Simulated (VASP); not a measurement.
# Sn3Bi (Pm-3m) in VASP: notebook

Sn3Bi is run at these levels: r2SCAN; tasks: single point.

All numbers are computed with VASP 6.6.1; they aren't measurements. Logs are shortened: lines on timing, memory, paths and dates and some standing lists are left out, and cuts for length are marked.

**1. The cell of the first run**

It takes space group Pm-3m (No. 221, cubic). Conventional cell: a = 4.647 Å, b = 4.647 Å, c = 4.647 Å, α = 90.00°, β = 90.00°, γ = 90.00°. Sn (site symmetry 4/mmm) has 8 Sn at 3.29 Å and 4 Bi at 3.29 Å within 4.3 Å. Bi (site symmetry m-3m) has 12 Sn at 3.29 Å within 4.3 Å.

**2. Single point, r2SCAN (25.09 Å³/atom)**

Input file POSCAR:

```
Sn3Bi
1.0
    4.6470698623      0.0000000000      0.0000000000
    0.0000000000      4.6470698623      0.0000000000
    0.0000000000      0.0000000000      4.6470698623
Sn Bi
3 1
Direct
    0.0000000000      0.5000000000      0.5000000000
    0.5000000000      0.0000000000      0.5000000000
    0.5000000000      0.5000000000      0.0000000000
    0.0000000000      0.0000000000      0.0000000000
```

Input file INCAR.step1:

```
SYSTEM = Sn3Bi
PREC     = Accurate       ! precision mode
ENCUT    = 520            ! plane-wave cutoff, eV
ISMEAR   = 0              ! smearing method
SIGMA    = 0.1            ! smearing width, eV
LREAL    = .False.        ! projectors in reciprocal space
LASPH    = .True.         ! aspherical terms in the spheres
NELM     = 100            ! most SCF steps
NBANDS   = 36             ! bands
GGA      = PE             ! functional
ALGO     = Normal         ! electronic algorithm
EDIFF    = 1E-4           ! SCF threshold, eV
LWAVE    = .True.         ! write WAVECAR
LCHARG   = .False.        ! write CHGCAR
```

Input file INCAR.step2:

```
SYSTEM = Sn3Bi
PREC     = Accurate       ! precision mode
ENCUT    = 520            ! plane-wave cutoff, eV
EDIFF    = 1E-6           ! SCF threshold, eV
ISMEAR   = 0              ! smearing method
SIGMA    = 0.1            ! smearing width, eV
LREAL    = .False.        ! projectors in reciprocal space
LASPH    = .True.         ! aspherical terms in the spheres
NELM     = 100            ! most SCF steps
ALGO     = Normal         ! electronic algorithm
ISIF     = 2              ! what is computed and relaxed
LWAVE    = .False.        ! write WAVECAR
LCHARG   = .False.        ! write CHGCAR
METAGGA  = R2SCAN         ! meta-GGA
LMIXTAU  = .True.       
NBANDS   = 36             ! bands
ISTART   = 1
```

Input file KPOINTS:

```
regular mesh
0
Gamma
  10 10 10
  0 0 0
```

Potentials or basis: VASP PAW PBE potentials, release 64 (Sn_d, Bi_d).

Launch:

```
$ cat potpaw_PBE.64/Sn_d/POTCAR potpaw_PBE.64/Bi_d/POTCAR > POTCAR
$ cp INCAR.step1 INCAR
$ mpirun -np 1 vasp_std > vasp.out
$ cp INCAR.step2 INCAR
$ mpirun -np 1 vasp_std > vasp.out
```

OUTCAR:

```text
SYSTEM = Sn3Bi
   PREC = Accurate
   ENCUT = 520
   EDIFF = 1E-6
   ISMEAR = 0
   LREAL = .False.
   LASPH = .True.
   NELM = 100
   ISIF = 2
   METAGGA = R2SCAN
   ISTART = 1

 ion  position               nearest neighbor table
   1  0.000  0.500  0.500-   2 3.29   3 3.29   4 3.29   3 3.29   4 3.29   2 3.29   4 3.29   4 3.29
                             2 3.29   3 3.29   3 3.29   2 3.29
   2  0.500  0.000  0.500-   1 3.29   3 3.29   4 3.29   3 3.29   4 3.29   1 3.29   3 3.29   3 3.29
                             1 3.29   4 3.29   4 3.29   1 3.29
   3  0.500  0.500  0.000-   1 3.29   2 3.29   4 3.29   1 3.29   2 3.29   2 3.29   4 3.29   2 3.29
                             1 3.29   4 3.29   1 3.29   4 3.29
   4  0.000  0.000  0.000-   1 3.29   2 3.29   3 3.29   1 3.29   2 3.29   1 3.29   3 3.29   1 3.29
                             2 3.29   3 3.29   2 3.29   3 3.29

  LATTYP: Found a simple cubic cell.
 ALAT       =     4.6470698623

  Lattice vectors:

 A1 = (   4.6470698623,   0.0000000000,   0.0000000000)
 A2 = (   0.0000000000,   4.6470698623,   0.0000000000)
 A3 = (   0.0000000000,   0.0000000000,   4.6470698623)

Analysis of symmetry for initial positions (statically):
=====================================================================
 Subroutine PRICEL returns:
 Original cell was already a primitive cell.

 Routine SETGRP: Setting up the symmetry group for a
 simple cubic supercell.

 Subroutine GETGRP returns: Found 48 space group operations
 (whereof 48 operations were pure point group operations)
 out of a pool of 48 trial point group operations.

The static configuration has the point symmetry O_h .

Analysis of symmetry for dynamics (positions and initial velocities):
=====================================================================
 Subroutine PRICEL returns:
 Original cell was already a primitive cell.

 Routine SETGRP: Setting up the symmetry group for a
 simple cubic supercell.

 Subroutine GETGRP returns: Found 48 space group operations
 (whereof 48 operations were pure point group operations)
 out of a pool of 48 trial point group operations.

The dynamic configuration has the point symmetry O_h .

 Subroutine INISYM returns: Found 48 space group operations
 (whereof 48 operations are pure point group operations),
 and found     1 'primitive' translations

----------------------------------------------------------------------------------------

                                     Primitive cell

  volume of cell :     100.3547

  direct lattice vectors                    reciprocal lattice vectors
     4.647069862  0.000000000  0.000000000     0.215189362  0.000000000  0.000000000
     0.000000000  4.647069862  0.000000000     0.000000000  0.215189362  0.000000000
     0.000000000  0.000000000  4.647069862     0.000000000  0.000000000  0.215189362

  length of vectors
     4.647069862  4.647069862  4.647069862     0.215189362  0.215189362  0.215189362

  position of ions in fractional coordinates (direct lattice)
     0.000000000  0.500000000  0.500000000
     0.500000000  0.000000000  0.500000000
     0.500000000  0.500000000  0.000000000
     0.000000000  0.000000000  0.000000000

  ion indices of the primitive-cell ions
   primitive index   ion index
                 1           1
                 2           2
                 3           3
                 4           4

----------------------------------------------------------------------------------------

 KPOINTS: regular mesh

Automatic generation of k-mesh.
 Grid dimensions read from file:
 generate k-points for:   10   10   10

 Generating k-lattice:

  Cartesian coordinates                     Fractional coordinates (reciprocal lattice)
     0.021518936  0.000000000  0.000000000     0.100000000  0.000000000  0.000000000
     0.000000000  0.021518936  0.000000000     0.000000000  0.100000000  0.000000000
     0.000000000  0.000000000  0.021518936     0.000000000  0.000000000  0.100000000

  Length of vectors
     0.021518936  0.021518936  0.021518936

  Shift w.r.t. Gamma in fractional coordinates (k-lattice)
     0.000000000  0.000000000  0.000000000

 Subroutine IBZKPT returns following result:
 ===========================================

 Found     56 irreducible k-points:

 Following reciprocal coordinates:
            Coordinates               Weight
  0.000000  0.000000  0.000000      1.000000
  0.100000  0.000000  0.000000      6.000000
  0.200000  0.000000  0.000000      6.000000
  0.300000  0.000000  0.000000      6.000000
  0.400000  0.000000  0.000000      6.000000
  0.500000  0.000000  0.000000      3.000000
[... 16 lines left out ...]
  0.200000  0.100000  0.100000     24.000000
  0.300000  0.100000  0.100000     24.000000
 [... further k-points ...]
   k-points           NKPTS =     56   k-points in BZ     NKDIM =     56   number of bands    NBANDS=     36
   number of dos      NEDOS =    301   number of ions     NIONS =      4
   total plane-waves  NPLWV =  46656
   dimension x,y,z NGX =    36 NGY =   36 NGZ =   36
   dimension x,y,z NGXF=    72 NGYF=   72 NGZF=   72
   ions per type =               3   1
   NGX,Y,Z   is equivalent  to a cutoff of  12.88, 12.88, 12.88 a.u.
   NGXF,Y,Z  is equivalent  to a cutoff of  25.76, 25.76, 25.76 a.u.
 SYSTEM =  Sn3Bi
   PREC   = accura    normal or accurate (medium, high low for compatibility)
   ISTART =      1    job   : 0-new  1-cont  2-samecut
   ICHARG =      0    charge: 1-file 2-atom 10-const
   ISPIN  =      1    spin polarized calculation?
   LNONCOLLINEAR =      F non collinear calculations
   LSORBIT =      F    spin-orbit coupling
   LASPH  =      T    aspherical Exc in radial PAW
   ENCUT  =  520.0 eV  38.22 Ry    6.18 a.u.   8.64  8.64  8.64*2*pi/ulx,y,z
   NELM   =    100;   NELMIN=  2; NELMDL=  0     # of ELM steps
   EDIFF  = 0.1E-05   stopping-criterion for ELM
   LREAL  =      F    real-space projection
[... 7 lines left out ...]
   TEBEG  =    0.0;   TEEND  =   0.0 temperature during run
   PSTRESS=    0.0 pullay stress
   NELECT =      57.0000    total number of electrons
   NUPDOWN=      -1.0000    fix difference up-down
   EMIN   =  10.00;   EMAX   =-10.00  energy-range for DOS
   EFERMI =   0.00;   METHOD = LEGACY
   ISMEAR =     0;   SIGMA  =   0.10  broadening in eV -4-tet -1-fermi 0-gaus
   EFERMI_NEDOS =   21; number of points for ismear=-14 and -15
   IALGO  =     38    algorithm
   IMIX   =      4    mixing-type and parameters
     AMIX     =   0.40;   BMIX     =  1.00
     AMIX_MAG =   1.60;   BMIX_MAG =  1.00
  volume/ion in A,a.u.               =      25.09       169.31
  Fermi-wavevector in a.u.,A,eV,Ry     =   1.355774  2.562041 25.009177  1.838123
  Thomas-Fermi vector in A             =   2.482833
   LORBIT       =      0    0 simple, 1 ext, 2 COOP (PROOUT), +10 PAW based schemes
   METAGGA = R2SCAN    functional components
   LHFCALC =     F    Hartree Fock is set to
   AEXX    =    0.0000 exact exchange contribution
   IVDW    =     0    specifies the selected vdW correction
   LEPSILON=     F    determine dielectric tensor
   LRPA    =     F    only Hartree local field effects (RPA)
 non-spin polarized calculation
 Gauss-broadening in eV      SIGMA  =   0.10
  energy-cutoff  :      520.00
  volume of cell :      100.35
 maximum number of plane-waves:      2730
 NGX is ok and might be reduce to    36
   NGX = 17   NGY = 17   NGZ = 17

 number of electron      56.9999953 magnetization

 Free energy of the ion-electron system (eV)
  ---------------------------------------------------
  ext. energy  EPLUGINS =         0.00000000
  ---------------------------------------------------
  free energy    TOTEN  =      -131.39870450 eV

  energy without entropy =     -131.39311435  energy(sigma->0) =     -131.39590943

 E-fermi :   9.6776     XC(G=0): -11.8633

 val. band max:        9.6456151327   @ k =   0.5000   0.1000   0.0000
 cond. band min:       9.7007654028   @ k =   0.3000   0.2000   0.2000
 fundamental gap:      0.0551502702
 Fermi energy:         9.6775903790

 k-point     1 :       0.0000    0.0000    0.0000
  band No.  band energies     occupation
      1     -14.2015      2.00000
      2     -14.2015      2.00000
      3     -14.2015      2.00000
      4     -14.1939      2.00000
      5     -14.1939      2.00000
      6     -12.8856      2.00000
[... 28 lines left out ...]
     35      15.5953      0.00000
     36      15.6576      0.00000

 k-point     2 :       0.1000    0.0000    0.0000
  band No.  band energies     occupation
      1     -14.2013      2.00000
      2     -14.1998      2.00000
      3     -14.1998      2.00000
      4     -14.1932      2.00000
      5     -14.1922      2.00000
      6     -12.8851      2.00000
[... 28 lines left out ...]
     35      15.6481      0.00000
     36      15.9530      0.00000

 k-point     3 :       0.2000    0.0000    0.0000
  band No.  band energies     occupation
      1     -14.2006      2.00000
      2     -14.1952      2.00000
      3     -14.1952      2.00000
      4     -14.1913      2.00000
      5     -14.1878      2.00000
      6     -12.8836      2.00000
[... 28 lines left out ...]
     35      15.8071      0.00000
     36      16.5661      0.00000

 k-point     4 :       0.3000    0.0000    0.0000
  band No.  band energies     occupation
      1     -14.1999      2.00000
      2     -14.1895      2.00000
      3     -14.1895      2.00000
      4     -14.1890      2.00000
      5     -14.1823      2.00000
      6     -12.8818      2.00000
[... 28 lines left out ...]
     35      15.5253      0.00000
     36      15.7129      0.00000

 k-point     5 :       0.4000    0.0000    0.0000
  band No.  band energies     occupation
      1     -14.1992      2.00000
      2     -14.1871      2.00000
      3     -14.1849      2.00000
      4     -14.1849      2.00000
      5     -14.1779      2.00000
      6     -12.8803      2.00000
[... 655 lines left out ...]
 k-point    22 :       0.1000    0.1000    0.1000
  band No.  band energies     occupation
      1     -14.1986      2.00000
      2     -14.1986      2.00000
      3     -14.1978      2.00000
      4     -14.1901      2.00000
      5     -14.1901      2.00000
      6     -12.8780      2.00000
[... 28 lines left out ...]
     35      15.7572      0.00000
     36      15.7946      0.00000

 k-point    23 :       0.2000    0.1000    0.1000
  band No.  band energies     occupation
      1     -14.1979      2.00000
      2     -14.1956      2.00000
      3     -14.1943      2.00000
      4     -14.1878      2.00000
      5     -14.1858      2.00000
      6     -12.8741      2.00000
[... 28 lines left out ...]
     35      15.8269      0.00000
     36      16.2771      0.00000

 k-point    24 :       0.3000    0.1000    0.1000
  band No.  band energies     occupation
      1     -14.1971      2.00000
      2     -14.1915      2.00000
      3     -14.1896      2.00000
      4     -14.1853      2.00000
      5     -14.1808      2.00000
      6     -12.8709      2.00000
[... 28 lines left out ...]
     35      15.6447      0.00000
     36      16.2045      0.00000

 [... further k-points ...]
[... 5 lines left out ...]
  --------------------------------------------------------------------------------------
  -------------------------------------------------------------------------------------
  Total        5.6504364      5.6504364      5.6504364      0.0000000      0.0000000      0.0000000
  in kB       90.2100590     90.2100590     90.2100590      0.0000000      0.0000000      0.0000000
  external PRESSURE =      90.2100590 kB  Pullay stress =       0.0000000 kB

 VOLUME and BASIS-vectors are now :
 -----------------------------------------------------------------------------
  energy-cutoff  :      520.00
  volume of cell :      100.35
      direct lattice vectors                 reciprocal lattice vectors
     4.647069862  0.000000000  0.000000000     0.215189362  0.000000000  0.000000000
     0.000000000  4.647069862  0.000000000     0.000000000  0.215189362  0.000000000
     0.000000000  0.000000000  4.647069862     0.000000000  0.000000000  0.215189362

 POSITION                                       TOTAL-FORCE (eV/Angst)
 -----------------------------------------------------------------------------------
      0.00000      2.32353      2.32353         0.000000      0.000000      0.000000
      2.32353      0.00000      2.32353         0.000000      0.000000      0.000000
      2.32353      2.32353      0.00000         0.000000      0.000000      0.000000
      0.00000      0.00000      0.00000         0.000000      0.000000      0.000000
 -----------------------------------------------------------------------------------
    total drift:                                0.000000      0.000000      0.000000

  FREE ENERGIE OF THE ION-ELECTRON SYSTEM (eV)
  ---------------------------------------------------
  free  energy   TOTEN  =      -131.3987045027 eV

  energy  without entropy=     -131.3931143522  energy(sigma->0) =     -131.39590943
```

Run time: 5.1 min. Hardware: 1 thread of AMD EPYC 9R45 (Zen 5), shared host; peak memory 0.3 GiB.

Results:

* Free energy: -131.3987 eV
* Pressure: 9.0 GPa
* Band gap on the k mesh: zero (an odd number of electrons rules out a gap without spin polarisation)

Caveat: the cell stands under pressure; the PAW data sets were made with another functional, which shifts forces and pressure a little; spin-orbit coupling is left out, which moves the levels of the heavy elements.

(Part 1 of 2 ends here.)

The gap in the log of VASP goes by the Fermi energy; the results here count the filled bands.